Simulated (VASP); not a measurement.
# K3P8Rh8 (a cell with a defect) in VASP: further runs

Runs on K3P8Rh8 (a cell with a defect). Level: PBE. Tasks: single point.

Everything below comes from runs of VASP 6.6.1. Logs are shortened: lines on timing, memory, paths and dates and some standing lists are left out, and cuts for length are marked.

### 1 Starting point

The cell holds a defect, 19 atoms: a = 7.851 Å, b = 7.851 Å, c = 7.125 Å, α = 74.01°, β = 74.01°, γ = 90.00°.

### 2 Single point, PBE

The input, INCAR:

```
SYSTEM = K3P8Rh8
PREC = Accurate ; ENCUT = 520
EDIFF = 1E-7 ; ISMEAR = -1
SIGMA = 0.1 ; LREAL = Auto
LASPH = .True. ; NELM = 100
ALGO = Fast ; ISIF = 2
LWAVE = .False. ; LCHARG = .True.
GGA = PE ; LELF = .True.
LVHAR = .True. ; NBANDS = 108
```

The input, KPOINTS:

```
regular mesh
0
Gamma
  2 2 2
  0 0 0
```

The input, POSCAR:

```
K3P8Rh8
1.0
    0.0000000000      7.8506740000     -0.0000003000
    7.8506740000      0.0000000000     -0.0000003000
    1.9626682500      1.9626682500     -6.5621041500
K Rh P
3 8 8
Direct
    0.0005180425     -0.0009069307      0.0000473934
    0.0010159974      0.5000275472      0.0009088319
    0.5007617563      0.2495685467      0.0004415923
    0.3729120332      0.1204410988      0.5076406555
    0.1294444914      0.3810976615      0.4826697008
    0.3772753691      0.6293455735      0.4908675060
    0.1230232220      0.8702421232      0.5076511475
    0.8721051300      0.1180221048      0.5182765505
    0.6286178874      0.3786895373      0.4933115391
    0.8785079276      0.6288841374      0.4933109067
    0.6242620494      0.8697691230      0.5100969865
    0.1632053677      0.1629529053      0.3174758971
    0.3244253364      0.3344839632      0.6776618750
    0.1776531901      0.6827079154      0.2961604536
    0.3271091128      0.8206517055      0.6984751462
    0.6771120087      0.1646343539      0.3233049490
    0.8383395815      0.3361684304      0.6834569439
    0.6744266286      0.6784740518      0.3024782217
    0.8238810712      0.8164168714      0.7048064770
```

Potentials or basis: VASP PAW PBE potentials, release 64 (K_sv, Rh_pv, P).

On the command line:

```console
> cat potpaw_PBE.64/K_sv/POTCAR potpaw_PBE.64/Rh_pv/POTCAR potpaw_PBE.64/P/POTCAR > POTCAR
> mpirun -np 1 vasp_std > vasp.out
```

OUTCAR:

```text
SYSTEM = K3P8Rh8
   PREC = Accurate
   ENCUT = 520
   EDIFF = 1E-7
   ISMEAR = -1
   LREAL = Auto
   LASPH = .True.
   NELM = 100
   ISIF = 2
   GGA = PE

 ion  position               nearest neighbor table
   1  0.001  0.999  0.000-  14 3.36
   2  0.001  0.500  0.001-  19 3.36
   3  0.501  0.250  0.000-  17 2.91  12 2.91  13 2.93  16 2.93   9 3.33   4 3.33
   4  0.373  0.120  0.508-  13 2.30  15 2.34  16 2.36  12 2.37   7 2.78  11 2.79   5 2.80   9 2.81
                             3 3.33
   5  0.129  0.381  0.483-  13 2.30  17 2.31  12 2.31  14 2.35  10 2.77   6 2.78   8 2.80   4 2.80

   6  0.377  0.629  0.491-  13 2.30  18 2.32  14 2.33  15 2.35   7 2.75  11 2.76   5 2.78   9 2.79

   7  0.123  0.870  0.508-  12 2.29  15 2.34  14 2.34  19 2.35  10 2.74   6 2.75   8 2.77   4 2.78

   8  0.872  0.118  0.518-  16 2.30  12 2.31  17 2.31  19 2.35   7 2.77  11 2.78   5 2.80   9 2.80

   9  0.629  0.379  0.493-  16 2.30  18 2.34  13 2.36  17 2.37  10 2.78   6 2.79   8 2.80   4 2.81
                             3 3.33
  10  0.879  0.629  0.493-  17 2.29  18 2.34  19 2.34  14 2.35   7 2.74  11 2.75   5 2.77   9 2.78

  11  0.624  0.870  0.510-  16 2.30  15 2.32  19 2.33  18 2.35  10 2.75   6 2.76   8 2.78   4 2.79

  12  0.163  0.163  0.317-   7 2.29   8 2.31   5 2.31   4 2.37   3 2.91
  13  0.324  0.334  0.678-   5 2.30   6 2.30   4 2.30   9 2.36   3 2.93
  14  0.178  0.683  0.296-   6 2.33   7 2.34   5 2.35  10 2.35   1 3.36
  15  0.327  0.821  0.698-  11 2.32   7 2.34   4 2.34   6 2.35
  16  0.677  0.165  0.323-   8 2.30  11 2.30   9 2.30   4 2.36   3 2.93
  17  0.838  0.336  0.683-  10 2.29   5 2.31   8 2.31   9 2.37   3 2.91
  18  0.674  0.678  0.302-   6 2.32  10 2.34   9 2.34  11 2.35
  19  0.824  0.816  0.705-  11 2.33  10 2.34   8 2.35   7 2.35   2 3.36

  LATTYP: Found a base centered monoclinic cell.
 ALAT       =    11.1025296446
 B/A-ratio  =     1.0000000000
 C/A-ratio  =     0.6417438658
 COS(beta)  =    -0.3895635212

  Lattice vectors:

 A1 = (   0.0000000000,  -7.8506740000,   0.0000003000)
 A2 = (  -7.8506740000,   0.0000000000,   0.0000003000)
 A3 = (   1.9626682500,   1.9626682500,  -6.5621041500)

Analysis of symmetry for initial positions (statically):
=====================================================================
 Subroutine PRICEL returns:
 Original cell was already a primitive cell.

 Routine SETGRP: Setting up the symmetry group for a
 base centered monoclinic supercell.

 Subroutine GETGRP returns: Found  1 space group operations
 (whereof  1 operations were pure point group operations)
 out of a pool of  4 trial point group operations.

The static configuration has the point symmetry C_1 .

Analysis of symmetry for dynamics (positions and initial velocities):
=====================================================================
 Subroutine PRICEL returns:
 Original cell was already a primitive cell.

 Routine SETGRP: Setting up the symmetry group for a
 base centered monoclinic supercell.

 Subroutine GETGRP returns: Found  1 space group operations
 (whereof  1 operations were pure point group operations)
 out of a pool of  4 trial point group operations.

The dynamic configuration has the point symmetry C_1 .

 Subroutine INISYM returns: Found  1 space group operations
 (whereof  1 operations are pure point group operations),
 and found     1 'primitive' translations

----------------------------------------------------------------------------------------

                                     Primitive cell

  volume of cell :     404.4427

  direct lattice vectors                    reciprocal lattice vectors
     0.000000000  7.850674000 -0.000000300     0.000000001  0.127377600  0.038097532
     7.850674000  0.000000000 -0.000000300     0.127377600  0.000000001  0.038097532
     1.962668250  1.962668250 -6.562104150    -0.000000006 -0.000000006 -0.152390148

  length of vectors
     7.850674000  7.850674000  7.124980294     0.132952905  0.132952905  0.152390148

  position of ions in fractional coordinates (direct lattice)
     0.000518042  0.999093069  0.000047393
     0.001015997  0.500027547  0.000908832
     0.500761756  0.249568547  0.000441592
     0.372912033  0.120441099  0.507640655
     0.129444491  0.381097662  0.482669701
     0.377275369  0.629345573  0.490867506
[... 11 lines left out ...]
     0.674426629  0.678474052  0.302478222
     0.823881071  0.816416871  0.704806477

  ion indices of the primitive-cell ions
   primitive index   ion index
                 1           1
                 2           2
                 3           3
                 4           4
                 5           5
                 6           6
[... 11 lines left out ...]
                18          18
                19          19

----------------------------------------------------------------------------------------

 KPOINTS: regular mesh

Automatic generation of k-mesh.
 Grid dimensions read from file:
 generate k-points for:    2    2    2

 Generating k-lattice:

  Cartesian coordinates                     Fractional coordinates (reciprocal lattice)
     0.000000001  0.063688800  0.019048766     0.500000000 -0.000000000 -0.000000000
     0.063688800  0.000000001  0.019048766    -0.000000000  0.500000000 -0.000000000
    -0.000000003 -0.000000003 -0.076195074    -0.000000000 -0.000000000  0.500000000

  Length of vectors
     0.066476452  0.066476452  0.076195074

  Shift w.r.t. Gamma in fractional coordinates (k-lattice)
     0.000000000  0.000000000  0.000000000

 Subroutine IBZKPT returns following result:
 ===========================================

 Found      8 irreducible k-points:

 Following reciprocal coordinates:
            Coordinates               Weight
  0.000000  0.000000  0.000000      1.000000
  0.500000  0.000000 -0.000000      1.000000
  0.000000  0.500000 -0.000000      1.000000
  0.500000  0.500000 -0.000000      1.000000
  0.000000  0.000000  0.500000      1.000000
  0.500000 -0.000000  0.500000      1.000000
 -0.000000  0.500000  0.500000      1.000000
  0.500000  0.500000  0.500000      1.000000
   k-points           NKPTS =      8   k-points in BZ     NKDIM =      8   number of bands    NBANDS=    108
   number of dos      NEDOS =    301   number of ions     NIONS =     19
   total plane-waves  NPLWV = 194400
   dimension x,y,z NGX =    60 NGY =   60 NGZ =   54
   dimension x,y,z NGXF=   120 NGYF=  120 NGZF=  108
   ions per type =               3   8   8
   NGX,Y,Z   is equivalent  to a cutoff of  12.71, 12.71, 12.60 a.u.
   NGXF,Y,Z  is equivalent  to a cutoff of  25.41, 25.41, 25.20 a.u.
 SYSTEM =  K3P8Rh8
   PREC   = accura    normal or accurate (medium, high low for compatibility)
   ISTART =      0    job   : 0-new  1-cont  2-samecut
   ICHARG =      2    charge: 1-file 2-atom 10-const
   ISPIN  =      1    spin polarized calculation?
   LNONCOLLINEAR =      F non collinear calculations
   LSORBIT =      F    spin-orbit coupling
   LASPH  =      T    aspherical Exc in radial PAW
   ENCUT  =  520.0 eV  38.22 Ry    6.18 a.u.  14.60 14.60 13.25*2*pi/ulx,y,z
   NELM   =    100;   NELMIN=  2; NELMDL= -5     # of ELM steps
   EDIFF  = 0.1E-06   stopping-criterion for ELM
   LREAL  =      T    real-space projection
   EDIFFG = 0.1E-05   stopping-criterion for IOM
   NSW    =      0    number of steps for IOM
   IBRION =     -1    ionic relax: 0-MD 1-quasi-New 2-CG
   NFREE  =      0    steps in history (QN), initial steepest desc. (CG)
   ISIF   =      2    stress and relaxation
   ISYM   =      2    0-nonsym 1-usesym 2-fastsym
   POTIM  = 0.5000    time-step for ionic-motion
   TEBEG  =    0.0;   TEEND  =   0.0 temperature during run
   PSTRESS=    0.0 pullay stress
   NELECT =     187.0000    total number of electrons
   NUPDOWN=      -1.0000    fix difference up-down
   EMIN   =  10.00;   EMAX   =-10.00  energy-range for DOS
   EFERMI =   0.00;   METHOD = LEGACY
   ISMEAR =    -1;   SIGMA  =   0.10  broadening in eV -4-tet -1-fermi 0-gaus
   EFERMI_NEDOS =   21; number of points for ismear=-14 and -15
   IALGO  =     68    algorithm
   IMIX   =      4    mixing-type and parameters
     AMIX     =   0.40;   BMIX     =  1.00
     AMIX_MAG =   1.60;   BMIX_MAG =  1.00
  volume/ion in A,a.u.               =      21.29       143.65
  Fermi-wavevector in a.u.,A,eV,Ry     =   1.265911  2.392224 21.803739  1.602530
  Thomas-Fermi vector in A             =   2.399139
   LORBIT       =      0    0 simple, 1 ext, 2 COOP (PROOUT), +10 PAW based schemes
   GGA     = PE    functional components
   LHFCALC =     F    Hartree Fock is set to
   AEXX    =    0.0000 exact exchange contribution
   IVDW    =     0    specifies the selected vdW correction
   LEPSILON=     F    determine dielectric tensor
   LRPA    =     F    only Hartree local field effects (RPA)
 non-spin polarized calculation
 RMM-DIIS sequential band-by-band and
  energy-cutoff  :      520.00
  volume of cell :      404.44
 maximum number of plane-waves:     10923
 NGX is ok and might be reduce to    60
   NGX = 29   NGY = 29   NGZ = 27

 number of electron     187.0000033 magnetization

 Free energy of the ion-electron system (eV)
  ---------------------------------------------------
  ext. energy  EPLUGINS =         0.00000000
  ---------------------------------------------------
  free energy    TOTEN  =      -117.28896442 eV

  energy without entropy =     -117.04196743  energy(sigma->0) =     -117.16546593

 E-fermi :   5.7110     XC(G=0):  -9.7403

 val. band max:        5.6306353336   @ k =   0.0000   0.5000  -0.0000
 cond. band min:       5.7284687564   @ k =   0.5000  -0.0000   0.5000
 fundamental gap:      0.0978334227
 Fermi energy:         5.7109576109

 k-point     1 :       0.0000    0.0000    0.0000
  band No.  band energies     occupation
      1     -41.7954      2.00000
      2     -41.7830      2.00000
      3     -41.7490      2.00000
      4     -41.7188      2.00000
      5     -41.6504      2.00000
      6     -41.6356      2.00000
[... 97 lines left out ...]
    104       7.6358      0.00000
    105       7.7895      0.00000

 k-point     2 :       0.5000    0.0000   -0.0000
  band No.  band energies     occupation
      1     -41.7673      2.00000
      2     -41.7562      2.00000
      3     -41.7279      2.00000
      4     -41.7271      2.00000
      5     -41.7101      2.00000
      6     -41.6975      2.00000
[... 97 lines left out ...]
    104       7.2266      0.00000
    105       7.6421      0.00000

 k-point     3 :       0.0000    0.5000   -0.0000
  band No.  band energies     occupation
      1     -41.7678      2.00000
      2     -41.7469      2.00000
      3     -41.7406      2.00000
      4     -41.7321      2.00000
      5     -41.7003      2.00000
      6     -41.6973      2.00000
[... 97 lines left out ...]
    104       7.0373      0.00000
    105       7.7248      0.00000

 k-point     4 :       0.5000    0.5000   -0.0000
  band No.  band energies     occupation
      1     -41.7927      2.00000
      2     -41.7652      2.00000
      3     -41.7610      2.00000
      4     -41.7272      2.00000
      5     -41.6596      2.00000
      6     -41.6415      2.00000
[... 97 lines left out ...]
    104       7.1495      0.00000
    105       7.1577      0.00000

 k-point     5 :       0.0000    0.0000    0.5000
  band No.  band energies     occupation
      1     -41.7954      2.00000
      2     -41.7830      2.00000
      3     -41.7490      2.00000
      4     -41.7188      2.00000
      5     -41.6504      2.00000
      6     -41.6356      2.00000
[... 97 lines left out ...]
    104       7.5768      0.00000
    105       7.5947      0.00000

 k-point     6 :       0.5000   -0.0000    0.5000
  band No.  band energies     occupation
      1     -41.7673      2.00000
      2     -41.7562      2.00000
      3     -41.7279      2.00000
      4     -41.7271      2.00000
      5     -41.7101      2.00000
      6     -41.6975      2.00000
[... 97 lines left out ...]
    104       6.9844      0.00001
    105       7.5833      0.00000

 k-point     7 :      -0.0000    0.5000    0.5000
  band No.  band energies     occupation
      1     -41.7678      2.00000
      2     -41.7469      2.00000
      3     -41.7406      2.00000
      4     -41.7321      2.00000
      5     -41.7003      2.00000
      6     -41.6973      2.00000
[... 97 lines left out ...]
    104       6.9013      0.00001
    105       7.5580      0.00000

 k-point     8 :       0.5000    0.5000    0.5000
  band No.  band energies     occupation
      1     -41.7927      2.00000
      2     -41.7652      2.00000
      3     -41.7610      2.00000
      4     -41.7272      2.00000
      5     -41.6596      2.00000
      6     -41.6415      2.00000
[... 97 lines left out ...]
    104       6.9529      0.00001
    105       7.3467      0.00000
 [bands above 105 left out]

------------------------ aborting loop because EDIFF is reached ----------------------------------------

  FORCE on cell =-STRESS in cart. coord.  units (eV):
  Direction    XX          YY          ZZ          XY          YZ          ZX
  --------------------------------------------------------------------------------------
  -------------------------------------------------------------------------------------
  Total        3.5231894      4.9347188      7.6450797      0.0141615      0.1751112      0.2920870
  in kB       13.9569194     19.5486150     30.2855596      0.0561002      0.6936933      1.1570864
  external PRESSURE =      21.2636980 kB  Pullay stress =       0.0000000 kB

 VOLUME and BASIS-vectors are now :
 -----------------------------------------------------------------------------
  energy-cutoff  :      520.00
  volume of cell :      404.44
      direct lattice vectors                 reciprocal lattice vectors
     0.000000000  7.850674000 -0.000000300     0.000000001  0.127377600  0.038097532
     7.850674000  0.000000000 -0.000000300     0.127377600  0.000000001  0.038097532
     1.962668250  1.962668250 -6.562104150    -0.000000006 -0.000000006 -0.152390148

 POSITION                                       TOTAL-FORCE (eV/Angst)
 -----------------------------------------------------------------------------------
      7.84365      0.00416     -0.00031         0.004227     -0.001481      0.005713
      3.92734      0.00976     -0.00596        -0.002800      0.002473     -0.007010
      1.96015      3.93218     -0.00290        -0.000002      0.001328     -0.003003
      1.94187      3.92394     -3.33119         0.005983      0.009772      0.015412
      3.93919      1.96355     -3.16733        -0.006698      0.004440      0.000939
      5.90420      3.92528     -3.22112        -0.015900      0.007350      0.012298
[... 11 lines left out ...]
      5.92014      5.88837     -1.98489         0.007652     -0.001828     -0.027478
      7.79272      7.85132     -4.62501         0.008370     -0.003633      0.040592
 -----------------------------------------------------------------------------------
    total drift:                                0.000145     -0.003476     -0.003954

  FREE ENERGIE OF THE ION-ELECTRON SYSTEM (eV)
  ---------------------------------------------------
  free  energy   TOTEN  =      -117.2889644211 eV

  energy  without entropy=     -117.0419674309  energy(sigma->0) =     -117.16546593
```

Wall time 8.4 min (1 thread of Intel Xeon 6975P-C (Granite Rapids), shared host); peak memory 0.58 GiB.

What came out:

```yaml
Free_energy: -117.2890 eV
Pressure: 2.1 GPa
Largest_force: 0.042 eV/Å
Band_gap_on_the_k_mesh: none (metal or under the smearing width)
```

Forces in eV/Å, atoms in the order of the input:
```
K    0.004 -0.001  0.006
K   -0.003  0.002 -0.007
K    0.000  0.001 -0.003
Rh   0.006  0.010  0.015
Rh  -0.007  0.004  0.001
Rh  -0.016  0.007  0.012
Rh   0.020  0.006 -0.007
Rh   0.008 -0.006 -0.001
Rh  -0.008 -0.010 -0.014
Rh  -0.021 -0.006  0.009
Rh   0.018 -0.006 -0.012
P    0.011 -0.014 -0.037
P    0.008 -0.002  0.027
P   -0.008  0.003 -0.039
P   -0.007  0.002  0.026
P   -0.009  0.001 -0.027
P   -0.012  0.013  0.038
P    0.008 -0.002 -0.027
P    0.008 -0.004  0.041
```

Caveat: the k mesh is coarse (spacing up to 0.48 Å⁻¹), so the values aren't converged.

### 3 Single point, PBE

The input, INCAR:

```
  ALGO = Fast
  EDIFF = 1E-7
  ENCUT = 520
  GGA = PE
  ISIF = 2
  ISMEAR = -1
  LASPH = True
  LCHARG = True
  LELF = True
  LREAL = Auto
  LVHAR = True
  LWAVE = False
  NBANDS = 108
  NELM = 100
  PREC = Accurate
  SIGMA = 0.1
```

The input, KPOINTS:

```
k-points
0
Gamma
  2 2 2
```

The input, POSCAR:

```
K3P8Rh8
1.0
    0.0000000000      7.8506740000     -0.0000003000
    7.8506740000      0.0000000000     -0.0000003000
    1.9626682500      1.9626682500     -6.5621041500
K Rh P
3 8 8
Direct
    0.0006999944      0.0027865668      0.0002896935
    0.0008161691      0.5033507285      0.0005923174
    0.5004604168      0.3753486111      0.0011073791
    0.3742820238      0.1217531327      0.5034900050
    0.1280115428      0.3783871156      0.4897950070
    0.3763402019      0.6268172947      0.4958829706
    0.1237596947      0.8715174031      0.5058745831
    0.8741789793      0.1206459705      0.5092398147
    0.6275988164      0.3767409920      0.4957441431
    0.8772793183      0.6267308941      0.4968308144
    0.6248609665      0.8711444066      0.5067602518
    0.1682897702      0.1654576566      0.3134319195
    0.3260716383      0.3293861307      0.6836620847
    0.1766863391      0.6792059954      0.3010687880
    0.3278041231      0.8228911692      0.6973178953
    0.6754912354      0.1656516981      0.3167206280
    0.8337376154      0.3304550947      0.6865535121
    0.6736328875      0.6765146782      0.3041883441
    0.8246526094      0.8212537929      0.7007303452
```

Potentials or basis: VASP PAW PBE potentials, release 64 (K_sv, Rh_pv, P).

On the command line:

```console
> cat potpaw_PBE.64/K_sv/POTCAR potpaw_PBE.64/Rh_pv/POTCAR potpaw_PBE.64/P/POTCAR > POTCAR
> mpirun -np 1 vasp_std > vasp.out
```

Wall time 9.9 min (1 thread of Intel Xeon 6975P-C (Granite Rapids), shared host); peak memory 0.57 GiB.

It converged, with:

```
Free energy            : -117.7074 eV
Pressure               : 1.4 GPa
Largest force          : 0.618 eV/Å
Band gap on the k mesh : none (metal or under the smearing width)
```

Forces in eV/Å, atoms in the order of the input:
```
K   -0.014  0.000  0.005
K   -0.022 -0.001 -0.006
K    0.618 -0.002  0.000
Rh  -0.033  0.015 -0.001
Rh  -0.035  0.006  0.000
Rh  -0.041  0.012  0.015
Rh  -0.039  0.008 -0.007
Rh  -0.027 -0.006  0.008
Rh  -0.045 -0.014  0.016
Rh  -0.034 -0.011 -0.009
Rh  -0.051 -0.010 -0.026
P   -0.044  0.036  0.035
P   -0.053  0.035 -0.005
P   -0.021  0.000 -0.018
P   -0.027  0.002  0.017
P   -0.019 -0.042  0.017
P   -0.022 -0.029 -0.020
P   -0.048  0.001 -0.027
P   -0.041  0.000  0.005
```

Stress tensor (GPa, compression positive):
```
 1.09 -0.01  0.06
-0.01  1.24  0.04
 0.06  0.04  1.84
```

Levels at points of the mesh, in eV from the Fermi level:
```tsv
k point	band 91	band 92	band 93	band 94	band 95	band 96	band 97	band 98
(0.00, 0.00, 0.00)	-1.30	-1.26	-0.50	-0.47	-0.17	0.40	0.43	1.23
(0.50, 0.00, 0.00)	-1.45	-1.42	-0.14	-0.01	0.12	0.25	0.87	0.97
(0.00, 0.50, 0.00)	-1.45	-1.41	-0.05	-0.03	0.17	0.24	0.87	0.92
(0.50, 0.50, 0.00)	-1.49	-1.46	0.43	0.46	0.47	0.52	0.66	0.67
(0.00, 0.00, 0.50)	-1.25	-0.49	-0.47	-0.42	-0.17	0.36	0.42	0.43
(0.50, 0.00, 0.50)	-1.00	-0.97	-0.15	-0.01	0.11	0.24	0.88	0.92
(0.00, 0.50, 0.50)	-0.98	-0.95	-0.06	-0.03	0.18	0.24	0.87	0.92
(0.50, 0.50, 0.50)	-1.17	-1.13	0.42	0.45	0.46	0.50	0.69	0.76
```

Caveat: the k mesh is coarse (spacing up to 0.48 Å⁻¹), so the values aren't converged.
